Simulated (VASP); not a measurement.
# Relaxed cell of TaC (Tantalcarbide): a test of cutoff and mesh, part 2 of 2

Aim: test the relaxed volume of TaC (Tantalcarbide) against cutoff and mesh. The starting structure is a measured crystal structure from the Crystallography Open Database. The first relaxation on each setting starts from this cell expanded by 3 % in volume.

VASP 6.6.1.

Results so far: reference 10.97 Å³ an atom; a cutoff of 400 eV 10.93 Å³ an atom; a 10×10×10 mesh 10.96 Å³ an atom.

### 5. Relaxation with a cutoff of 680 eV

Level of this step: PBEsol; plane waves and PAW (Ta_pv, C) (VASP).

Against step 2 the input has ENCUT = 680. This run starts from the cell of an earlier relaxation, which isn't shown; the restart sets up the plane waves anew.

Input file INCAR:

```
SYSTEM = TaC
PREC = Accurate
ENCUT = 680
EDIFF = 1E-06
NELM = 100
ISMEAR = 1
SIGMA = 0.15
LREAL = .FALSE.
ALGO = Normal
GGA = PS
NBANDS = 13
LASPH = .TRUE.
LORBIT = 11
LWAVE = .FALSE.
LCHARG = .FALSE.
KPAR = 8
IBRION = 2
NSW = 50
ISIF = 3
EDIFFG = -0.006
```

Input file POSCAR:

```
TaC
1.0
    0.0000000000      2.2216687393      2.2216687393
    2.2216687393      0.0000000000      2.2216687393
    2.2216687393      2.2216687393      0.0000000000
Ta C
1 1
Direct
    0.0000000000      0.0000000000      0.0000000000
    0.5000000000      0.5000000000      0.5000000000
```

Input file KPOINTS:

```
Automatic mesh
0
Gamma
18 18 18
0 0 0
```

Potentials, in the order of the species: Ta_pv and C (PBE family, release 64).

Launch:

```
> mpirun -np 8 vasp_std
```

Log:

```text
[... set-up lines as in an earlier step ...]
 entering main loop
       N       E                     dE             d eps       ncg     rms          rms(c)
DAV:   1     0.937587226295E+02    0.93759E+02   -0.93561E+03  5070   0.139E+03
DAV:   2    -0.235130961073E+02   -0.11727E+03   -0.11198E+03  6135   0.336E+02
DAV:   3    -0.267514169339E+02   -0.32383E+01   -0.32006E+01  6294   0.489E+01
DAV:   4    -0.267756996297E+02   -0.24283E-01   -0.24127E-01  5545   0.450E+00
[...]
DAV:  11    -0.235213501887E+02    0.61678E-04   -0.10070E-04  5960   0.973E-02    0.110E-02
DAV:  12    -0.235213499582E+02    0.23049E-06   -0.14900E-05  6190   0.329E-02    0.464E-03
DAV:  13    -0.235213494081E+02    0.55012E-06   -0.41896E-07  2830   0.654E-03
   1 F= -.23521349E+02 E0= -.23520567E+02  d E =-.235213E+02
[...]
reached required accuracy - stopping structural energy minimisation
```

It took 9.2 s on 8 MPI ranks of Intel Xeon 6975P-C (Granite Rapids), shared host; peak memory 1.9 GiB.

OUTCAR, selected parts (step 5):

```text
  Total       -0.0069570     -0.0069570     -0.0069570      0.0000000     -0.0000000      0.0000000
  in kB       -0.5082380     -0.5082380     -0.5082380      0.0000000     -0.0000000      0.0000000
  external PRESSURE =      -0.5082380 kB  Pullay stress =       0.0000000 kB

 POSITION                                       TOTAL-FORCE (eV/Angst)
 -----------------------------------------------------------------------------------
      0.00000      0.00000      0.00000         0.000000     -0.000000      0.000000
      2.22167      2.22167      2.22167        -0.000000      0.000000     -0.000000
 -----------------------------------------------------------------------------------
    total drift:                                0.000000      0.000000      0.000000

  FREE ENERGIE OF THE ION-ELECTRON SYSTEM (eV)
  ---------------------------------------------------
  free  energy   TOTEN  =       -23.5213494081 eV

  energy  without entropy=      -23.5190035394  energy(sigma->0) =      -23.52056745

[... 2 parts as in an earlier step ...]

[... 2 further parts left out ...]
[key lines of the parts left out:]
E-fermi :   8.3005
```

With a cutoff of 680 eV the cell ends at 10.966 Å³ an atom, -0.03 % from the reference; the bulk modulus is 345.3 GPa against 345.1 GPa.

### 6. Relaxation with a 24×24×24 mesh

Against step 2 the input has a 24×24×24 mesh. This run starts from the cell of an earlier relaxation, which isn't shown; the restart sets up the plane waves anew.

INCAR: that of step 5 with these lines changed.

```diff
@@ -2,3 +2,3 @@
 PREC = Accurate
-ENCUT = 680
+ENCUT = 520
 EDIFF = 1E-06
```

Input file POSCAR:

```
TaC
1.0
    0.0000000000      2.2217865253      2.2217865253
    2.2217865253      0.0000000000      2.2217865253
    2.2217865253      2.2217865253      0.0000000000
Ta C
1 1
Direct
    0.0000000000      0.0000000000      0.0000000000
    0.5000000000      0.5000000000      0.5000000000
```

Input file KPOINTS:

```
Automatic mesh
0
Gamma
24 24 24
0 0 0
```

Launch:

```
> mpirun -np 8 vasp_std
```

Log:

```text
[... set-up lines as in an earlier step ...]
 entering main loop
       N       E                     dE             d eps       ncg     rms          rms(c)
DAV:   1     0.785352696045E+02    0.78535E+02   -0.79439E+03 10738   0.113E+03
DAV:   2    -0.240488979866E+02   -0.10258E+03   -0.98137E+02 13123   0.297E+02
DAV:   3    -0.267547883268E+02   -0.27059E+01   -0.26735E+01 13009   0.437E+01
DAV:   4    -0.267736740320E+02   -0.18886E-01   -0.18878E-01 11956   0.392E+00
[...]
DAV:  11    -0.235217369464E+02    0.54316E-04   -0.89212E-05 12718   0.908E-02    0.108E-02
DAV:  12    -0.235217366164E+02    0.33000E-06   -0.14100E-05 12983   0.316E-02    0.429E-03
DAV:  13    -0.235217360960E+02    0.52036E-06   -0.38886E-07  5879   0.605E-03
   1 F= -.23521736E+02 E0= -.23521503E+02  d E =-.235217E+02
[...]
reached required accuracy - stopping structural energy minimisation
```

Wall time 9.4 s (8 MPI ranks); peak memory 1.9 GiB; 62 s of CPU time.

Parts of OUTCAR (step 6):

```text
  Total       -0.0063929     -0.0063929     -0.0063929      0.0000000     -0.0000000      0.0000000
  in kB       -0.4669543     -0.4669543     -0.4669543      0.0000000     -0.0000000      0.0000000
  external PRESSURE =      -0.4669543 kB  Pullay stress =       0.0000000 kB

 POSITION                                       TOTAL-FORCE (eV/Angst)
 -----------------------------------------------------------------------------------
      0.00000      0.00000      0.00000        -0.000000     -0.000000     -0.000000
      2.22179      2.22179      2.22179         0.000000      0.000000      0.000000
 -----------------------------------------------------------------------------------
    total drift:                                0.000000     -0.000000     -0.000000

  FREE ENERGIE OF THE ION-ELECTRON SYSTEM (eV)
  ---------------------------------------------------
  free  energy   TOTEN  =       -23.5217360960 eV

  energy  without entropy=      -23.5210357565  energy(sigma->0) =      -23.52150265

[... 1 part as in an earlier step ...]

[... 3 further parts left out ...]
[key lines of the parts left out:]
E-fermi :   8.3101
```

With a 24×24×24 mesh the cell ends at 10.967 Å³ an atom, -0.02 % from the reference; the bulk modulus is 345.2 GPa against 345.1 GPa.

### 7. The runs compared

```csv
run,volume (Å³/atom),change (%),bulk modulus (GPa),pressure left (GPa),core minutes
reference,10.969,-,345.1,-0.04,1.87
a cutoff of 400 eV,10.933,-0.33,348.0,0.01,3.01
a 10×10×10 mesh,10.963,-0.05,345.8,-0.04,1.23
a cutoff of 680 eV,10.966,-0.03,345.3,-0.05,3.63
a 24×24×24 mesh,10.967,-0.02,345.2,-0.05,4.19
```

Core minutes are wall time times ranks, summed over the relaxations behind a row (those for a bulk modulus apart), on shared hosts.

### 8. Results

| Quantity | Value |
| --- | --- |
| volume of the reference | 10.97 Å³/atom |
| volume against the reference, a cutoff of 400 eV | -0.33 % |
| volume against the reference, a 10×10×10 mesh | -0.05 % |
| volume against the reference, a cutoff of 680 eV | -0.03 % |
| volume against the reference, a 24×24×24 mesh | -0.02 % |

What this shows: The volume moves most with a cutoff of 400 eV: -0.33 % against the reference (520 eV, 18×18×18 mesh). On finer settings it changes by -0.03 % with a cutoff of 680 eV and -0.02 % with a 24×24×24 mesh. The relaxations stop with up to 0.05 GPa left, which at the bulk modulus found here is 0.01 % of the volume. A cell that shrinks at the lower cutoff is the usual mark of Pulay stress, the error that a plane-wave basis makes when it is kept while the volume changes. The bulk modulus stays within 2 %. Further runs on this material are not shown.

[Lines on the potential files, build, host, timing and source positions are cut from VASP's logs without a mark.]

[Logs are printed without paths, hosts, clocks, repeated set-up lines and the standing remarks that a program may print on its own settings, such as how far it seeks lower states.]

[Hosts, paths, dates, database ids (printed as entryN), source tags and the programs' standing remarks are cut or masked in the printed files.]
